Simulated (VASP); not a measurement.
# Li3Mg (Pmm2) in VASP: notebook, part 2 of 2

VASP 6.6.1. Earlier steps stand in the parts before.

**3. Relaxation of cell and atoms, PBEsol**

Contents of INCAR:

```
SYSTEM = Li3Mg
PREC     = Accurate       ! precision mode
ENCUT    = 600            ! plane-wave cutoff, eV
EDIFF    = 1E-7           ! SCF threshold, eV
ISMEAR   = 0              ! smearing method
SIGMA    = 0.15           ! smearing width, eV
LREAL    = .FALSE.        ! projectors in reciprocal space
LASPH    = .TRUE.         ! aspherical terms in the spheres
NELM     = 100            ! most SCF steps
ALGO     = Normal         ! electronic algorithm
ISIF     = 3              ! what is computed and relaxed
LWAVE    = .FALSE.        ! write WAVECAR
LCHARG   = .FALSE.        ! write CHGCAR
GGA      = PS             ! functional
IBRION   = 2              ! ionic algorithm
NSW      = 60             ! ionic steps
EDIFFG   = -0.05          ! ionic threshold
```

Contents of KPOINTS:

```
Automatic mesh
0
G
  8 5 5
  0 0 0
```

Contents of POSCAR:

```
Li3Mg
1.0
    3.0512550000      0.0000000000      0.0000000000
    0.0000000000      5.0552670000      0.0000000000
    0.0000000000      0.0000000000      5.2769430000
Li Mg
3 1
Direct
    0.0000000000      0.0000000000      0.9945250000
    0.5000000000      0.0000000000      0.4934040000
    0.5000000000      0.5000000000      0.8360070000
    0.0000000000      0.5000000000      0.3427310000
```

Potentials or basis: VASP PAW PBE potentials, release 64 (Li_sv, Mg).

On the command line:

```console
$ cat potpaw_PBE.64/Li_sv/POTCAR potpaw_PBE.64/Mg/POTCAR > POTCAR
$ mpirun -np 1 vasp_std > vasp.out
```

OUTCAR:

```text
SYSTEM = Li3Mg
   PREC = Accurate
   ENCUT = 600
   EDIFF = 1E-7
   ISMEAR = 0
   LREAL = .FALSE.
   LASPH = .TRUE.
   NELM = 100
   ISIF = 3
   GGA = PS
   IBRION = 2
   NSW = 60
   EDIFFG = -0.05

 ion  position               nearest neighbor table
   1  0.000  0.000  0.995-   4 3.12   4 3.12
   2  0.500  0.000  0.493-   4 3.06   4 3.06   4 3.06   4 3.06
   3  0.500  0.500  0.836-   4 3.02   4 3.02   4 3.08   4 3.08
   4  0.000  0.500  0.343-   3 3.02   3 3.02   2 3.06   2 3.06   2 3.06   2 3.06   3 3.08   3 3.08
                             1 3.12   1 3.12

  LATTYP: Found a simple orthorhombic cell.
 ALAT       =     3.0512550000
 B/A-ratio  =     1.6567828648
 C/A-ratio  =     1.7294336265

  Lattice vectors:

 A1 = (   3.0512550000,   0.0000000000,   0.0000000000)
 A2 = (   0.0000000000,   5.0552670000,   0.0000000000)
 A3 = (   0.0000000000,   0.0000000000,   5.2769430000)

Analysis of symmetry for initial positions (statically):
=====================================================================
 Subroutine PRICEL returns:
 Original cell was already a primitive cell.

 Routine SETGRP: Setting up the symmetry group for a
 simple orthorhombic supercell.

 Subroutine GETGRP returns: Found  4 space group operations
 (whereof  4 operations were pure point group operations)
 out of a pool of  8 trial point group operations.

The static configuration has the point symmetry C_2v.

Analysis of symmetry for dynamics (positions and initial velocities):
=====================================================================
 Subroutine PRICEL returns:
 Original cell was already a primitive cell.

 Routine SETGRP: Setting up the symmetry group for a
 simple orthorhombic supercell.

 Subroutine GETGRP returns: Found  4 space group operations
 (whereof  4 operations were pure point group operations)
 out of a pool of  8 trial point group operations.

The dynamic configuration has the point symmetry C_2v.

 Subroutine INISYM returns: Found  4 space group operations
 (whereof  4 operations are pure point group operations),
 and found     1 'primitive' translations

----------------------------------------------------------------------------------------

                                     Primitive cell

  volume of cell :      81.3964

  direct lattice vectors                    reciprocal lattice vectors
     3.051255000  0.000000000  0.000000000     0.327733998  0.000000000  0.000000000
     0.000000000  5.055267000  0.000000000     0.000000000  0.197813488  0.000000000
     0.000000000  0.000000000  5.276943000     0.000000000  0.000000000  0.189503658

  length of vectors
     3.051255000  5.055267000  5.276943000     0.327733998  0.197813488  0.189503658

  position of ions in fractional coordinates (direct lattice)
     0.000000000  0.000000000  0.994525000
     0.500000000  0.000000000  0.493404000
     0.500000000  0.500000000  0.836007000
     0.000000000  0.500000000  0.342731000

  ion indices of the primitive-cell ions
   primitive index   ion index
                 1           1
                 2           2
                 3           3
[... 55 lines left out ...]
   k-points           NKPTS =     45   k-points in BZ     NKDIM =     45   number of bands    NBANDS=      9
   number of dos      NEDOS =    301   number of ions     NIONS =      4
   total plane-waves  NPLWV =  40320
   dimension x,y,z NGX =    24 NGY =   40 NGZ =   42
   dimension x,y,z NGXF=    48 NGYF=   80 NGZF=   84
   ions per type =               3   1
   NGX,Y,Z   is equivalent  to a cutoff of  13.08, 13.15, 13.23 a.u.
   NGXF,Y,Z  is equivalent  to a cutoff of  26.15, 26.31, 26.46 a.u.
 SYSTEM =  Li3Mg
   PREC   = accura    normal or accurate (medium, high low for compatibility)
   ISTART =      0    job   : 0-new  1-cont  2-samecut
   ICHARG =      2    charge: 1-file 2-atom 10-const
   ISPIN  =      1    spin polarized calculation?
   LNONCOLLINEAR =      F non collinear calculations
   LSORBIT =      F    spin-orbit coupling
   LASPH  =      T    aspherical Exc in radial PAW
   ENCUT  =  600.0 eV  44.10 Ry    6.64 a.u.   6.09 10.10 10.54*2*pi/ulx,y,z
   NELM   =    100;   NELMIN=  2; NELMDL= -5     # of ELM steps
   EDIFF  = 0.1E-06   stopping-criterion for ELM
   LREAL  =      F    real-space projection
   EDIFFG = -.5E-01   stopping-criterion for IOM
   NSW    =     60    number of steps for IOM
   IBRION =      2    ionic relax: 0-MD 1-quasi-New 2-CG
   NFREE  =      1    steps in history (QN), initial steepest desc. (CG)
   ISIF   =      3    stress and relaxation
   ISYM   =      2    0-nonsym 1-usesym 2-fastsym
   POTIM  = 0.5000    time-step for ionic-motion
   TEBEG  =    0.0;   TEEND  =   0.0 temperature during run
   PSTRESS=    0.0 pullay stress
   NELECT =      11.0000    total number of electrons
   NUPDOWN=      -1.0000    fix difference up-down
   EMIN   =  10.00;   EMAX   =-10.00  energy-range for DOS
   EFERMI =   0.00;   METHOD = LEGACY
   ISMEAR =     0;   SIGMA  =   0.15  broadening in eV -4-tet -1-fermi 0-gaus
   EFERMI_NEDOS =   21; number of points for ismear=-14 and -15
   IALGO  =     38    algorithm
   IMIX   =      4    mixing-type and parameters
     AMIX     =   0.40;   BMIX     =  1.00
     AMIX_MAG =   1.60;   BMIX_MAG =  1.00
  volume/ion in A,a.u.               =      20.35       137.32
  Fermi-wavevector in a.u.,A,eV,Ry     =   0.840112  1.587582  9.602840  0.705789
  Thomas-Fermi vector in A             =   1.954441
   LORBIT       =      0    0 simple, 1 ext, 2 COOP (PROOUT), +10 PAW based schemes
   GGA     = PS    functional components
   LHFCALC =     F    Hartree Fock is set to
   AEXX    =    0.0000 exact exchange contribution
   IVDW    =     0    specifies the selected vdW correction
   LEPSILON=     F    determine dielectric tensor
   LRPA    =     F    only Hartree local field effects (RPA)
 conjugate gradient relaxation of ions
 non-spin polarized calculation
 Gauss-broadening in eV      SIGMA  =   0.15
  energy-cutoff  :      600.00
  volume of cell :       81.40
 maximum number of plane-waves:      2756
   NGX = 13   NGY = 21   NGZ = 21

--------------------------------------- Ionic step        1  -------------------------------------------

 number of electron      11.0000014 magnetization

 Free energy of the ion-electron system (eV)
  ---------------------------------------------------
  ext. energy  EPLUGINS =         0.00000000
  ---------------------------------------------------
  free energy    TOTEN  =        -7.77150141 eV

  energy without entropy =       -7.75777822  energy(sigma->0) =       -7.76463982

------------------------ aborting loop because EDIFF is reached ----------------------------------------

  FORCE on cell =-STRESS in cart. coord.  units (eV):
  Direction    XX          YY          ZZ          XY          YZ          ZX
  --------------------------------------------------------------------------------------
  -------------------------------------------------------------------------------------
  Total        0.1747702     -0.1809248     -0.2864182      0.0000000      0.0000000      0.0000000
  in kB        3.4401149     -3.5612609     -5.6377553      0.0000000      0.0000000      0.0000000
  external PRESSURE =      -1.9196338 kB  Pullay stress =       0.0000000 kB
[... 63 lines left out ...]
--------------------------------------- Ionic step        3  -------------------------------------------

 number of electron      11.0000008 magnetization

 Free energy of the ion-electron system (eV)
  ---------------------------------------------------
  ext. energy  EPLUGINS =         0.00000000
  ---------------------------------------------------
  free energy    TOTEN  =        -7.77493475 eV

  energy without entropy =       -7.76169431  energy(sigma->0) =       -7.76831453

 E-fermi :   1.2460     XC(G=0):  -7.5606

 val. band max:        1.2423495620   @ k =   0.3750   0.0000   0.2000
 cond. band min:       1.2710053709   @ k =   0.2500   0.2000   0.4000
 fundamental gap:      0.0286558089
 Fermi energy:         1.2460158966

 k-point     1 :       0.0000    0.0000    0.0000
  band No.  band energies     occupation
      1     -44.6724      2.00000
      2     -44.4667      2.00000
      3     -44.4485      2.00000
      4      -3.5898      2.00000
      5       0.6985      2.00000
      6       0.7111      2.00000
      7       1.7085      0.00001
      8       3.1092      0.00000
      9       5.5705      0.00000
[... 265 lines left out ...]
 k-point    24 :       0.3750    0.2000    0.2000
  band No.  band energies     occupation
      1     -44.6670      2.00000
      2     -44.4616      2.00000
      3     -44.4437      2.00000
      4      -1.3351      2.00000
      5       1.3886      0.17872
      6       1.7659      0.00000
      7       2.1507      0.00000
      8       4.5075      0.00000
      9       4.8979      0.00000

 [... further k-points ...]
[... 5 lines left out ...]
  --------------------------------------------------------------------------------------
  -------------------------------------------------------------------------------------
  Total       -0.0105204      0.0420377     -0.0020975      0.0000000      0.0000000      0.0000000
  in kB       -0.2097230      0.8380173     -0.0418129      0.0000000      0.0000000      0.0000000
  external PRESSURE =       0.1954938 kB  Pullay stress =       0.0000000 kB
[... 19 lines left out ...]
  FREE ENERGIE OF THE ION-ELECTRON SYSTEM (eV)
  ---------------------------------------------------
  free  energy   TOTEN  =        -7.7749347475 eV

  energy  without entropy=       -7.7616943059  energy(sigma->0) =       -7.76831453

 reached required accuracy - stopping structural energy minimisation
```

Run time: 43 s. Hardware: 1 thread of Intel Xeon Platinum 8375C at 2.90GHz (Ice Lake), shared host; peak memory 0.22 GiB.

Results:

```
Free energy                            : -7.7749 eV
Relaxed volume                         : 20.09 Å³/atom
Relaxed cell                           : a = 3.074 Å, b = 5.016 Å, c = 5.212 Å, α = 90.00°, β = 90.00°, γ = 90.00°
Space group after relaxing (to 0.05 Å) : Pmm2 (No. 25)
Energy gained by relaxing              : 0.9 meV/atom
Ionic steps                            : 3
Pressure after relaxing                : 0.0 GPa
Largest force after relaxing           : 0.038 eV/Å
Band gap on the k mesh                 : none (metal or under the smearing width)
```

Forces in eV/Å, atoms in the order of the input:
```
Li   0.000  0.000 -0.026
Li   0.000  0.000 -0.022
Li   0.000  0.000  0.038
Mg   0.000  0.000  0.009
```

Step by step:
```
step  energy change (eV)  largest force (eV/Å)  pressure (GPa)  volume (Å³)
   1              0.0000                0.0484           -0.19        81.40
   2             -0.0017                0.0458           -0.13        81.11
   3             -0.0034                0.0383            0.02        80.37
```

Final structure:
```
Li Mg
1.0
     3.07413    0.00000    0.00000
     0.00000    5.01603    0.00000
     0.00000    0.00000    5.21211
Li Mg
3 1
Direct
  0.00000 0.00000 0.99463
  0.50000 0.00000 0.49265
  0.50000 0.50000 0.83758
  0.00000 0.50000 0.34180
```

Levels at points of the mesh, in eV from the Fermi level:
```csv
k point,band 1,band 2,band 3,band 4,band 5,band 6,band 7,band 8,band 9
"(0.00, 0.00, 0.00)",-45.92,-45.71,-45.69,-4.84,-0.55,-0.53,0.46,1.86,4.32
"(0.50, 0.00, 0.00)",-45.91,-45.71,-45.69,-1.69,-1.18,2.63,2.72,3.12,3.24
```

Caveat: the cutoff is under 1.25 times the usual one of these potentials, so pressure, stress and relaxed cells hold a basis-set (Pulay) error; the PAW data sets were made with another functional, which shifts forces and pressure a little; the relaxation stopped at a loose force limit of 0.05 eV/Å, so its end isn't a converged minimum.

**4. Relaxation of cell and atoms, LDA**

Contents of INCAR:

```
SYSTEM = Li3Mg
ALGO     = Normal         ! electronic algorithm
EDIFF    = 1E-6           ! SCF threshold, eV
EDIFFG   = -0.05          ! ionic threshold
ENCUT    = 600            ! plane-wave cutoff, eV
IBRION   = 2              ! ionic algorithm
ISIF     = 3              ! what is computed and relaxed
ISMEAR   = 0              ! smearing method
LASPH    = .True.         ! aspherical terms in the spheres
LCHARG   = .False.        ! write CHGCAR
LREAL    = .False.        ! projectors in reciprocal space
LWAVE    = .False.        ! write WAVECAR
NELM     = 60             ! most SCF steps
NSW      = 60             ! ionic steps
PREC     = Accurate       ! precision mode
SIGMA    = 0.15           ! smearing width, eV
```

Contents of KPOINTS:

```
k-points
0
Gamma
  8 5 5
  0 0 0
```

POSCAR is that of step 3.

Potentials or basis: VASP PAW LDA potentials, release 64 (Li_sv, Mg).

On the command line:

```console
$ cat potpaw_LDA.64/Li_sv/POTCAR potpaw_LDA.64/Mg/POTCAR > POTCAR
$ mpirun -np 1 vasp_std > vasp.out
```

Wall time 37 s (1 thread of Intel Xeon Platinum 8375C at 2.90GHz (Ice Lake), shared host); peak memory 0.2 GiB.

It converged, with:

| Quantity | Value |
| --- | --- |
| Free energy | -8.1500 eV |
| Relaxed volume | 19.03 Å³/atom |
| Relaxed cell | a = 3.009 Å, b = 4.931 Å, c = 5.130 Å, α = 90.00°, β = 90.00°, γ = 90.00° |
| Space group after relaxing (to 0.05 Å) | Pmm2 (No. 25) |
| Energy gained by relaxing | 7.0 meV/atom |
| Ionic steps | 3 |
| Pressure after relaxing | -0.1 GPa |
| Largest force after relaxing | 0.046 eV/Å |
| Band gap on the k mesh | none (metal or under the smearing width) |

Forces on the atoms (eV/Å):
```
Li   0.000  0.000 -0.032
Li   0.000  0.000 -0.014
Li   0.000  0.000  0.046
Mg   0.000  0.000 -0.001
```

Stress tensor (GPa, compression positive):
```
 0.07  0.00  0.00
 0.00 -0.17  0.00
 0.00  0.00 -0.30
```

The path:
| step | energy change (eV) | largest force (eV/Å) | pressure (GPa) | volume (Å³) |
| --- | --- | --- | --- | --- |
| 1 | 0.0000 | 0.0436 | -1.34 | 81.40 |
| 2 | -0.0154 | 0.0450 | -0.93 | 79.41 |
| 3 | -0.0281 | 0.0463 | -0.13 | 76.12 |

Final structure:
```
CELL_PARAMETERS angstrom
3.00898 0.00000 0.00000
0.00000 4.93115 0.00000
0.00000 0.00000 5.13000
ATOMIC_POSITIONS crystal
Li 0.00000 0.00000 0.99490
Li 0.50000 0.00000 0.49251
Li 0.50000 0.50000 0.83709
Mg 0.00000 0.50000 0.34218
```

Levels at points of the mesh, in eV from the Fermi level:
| k point | band 3 | band 4 | band 5 | band 6 | band 7 | band 8 |
| --- | --- | --- | --- | --- | --- | --- |
| (0.00, 0.00, 0.00) | -45.34 | -4.92 | -0.59 | -0.58 | 0.50 | 1.99 |
| (0.50, 0.00, 0.00) | -45.33 | -1.70 | -1.15 | 2.69 | 2.77 | 3.20 |

Caveat: the cutoff is under 1.25 times the usual one of these potentials, so pressure, stress and relaxed cells hold a basis-set (Pulay) error; the relaxation stopped at a loose force limit of 0.05 eV/Å, so its end isn't a converged minimum.

**5. Summary**

| level | potentials or basis | gap on the mesh (eV) | pressure (GPa) | relaxed volume (Å³/atom) | largest force (eV/Å) |
| --- | --- | --- | --- | --- | --- |
| BLYP+D3(BJ) | VASP PAW PBE potentials, release 64 (Li_sv, Mg) | none | 0.0 | 16.66 | 0.05 |
| PBEsol | VASP PAW PBE potentials, release 64 (Li_sv, Mg) | none | 0.0 | 20.09 | 0.04 |
| LDA | VASP PAW LDA potentials, release 64 (Li_sv, Mg) | none | -0.1 | 19.03 | 0.05 |

Alike in all rows: task relaxation of cell and atoms; no spin polarisation; cell relaxed; k mesh 8 × 5 × 5; cutoff (eV) 600; smearing gaussian 0.15 eV.

Caveats: the cutoff is under 1.25 times the usual one of these potentials, so pressure, stress and relaxed cells hold a basis-set (Pulay) error; the relaxation stopped at a loose force limit of 0.05 eV/Å, so its end isn't a converged minimum; the PAW data sets were made with another functional, which shifts forces and pressure a little (some runs); the volume moved by over 15 % at a fixed basis, so the end points are rough (some runs); pairwise dispersion overbinds metals, which lowers pressure and volume (some runs).

Total energies depend on the potentials used, so only differences within one code and one set of settings carry meaning.
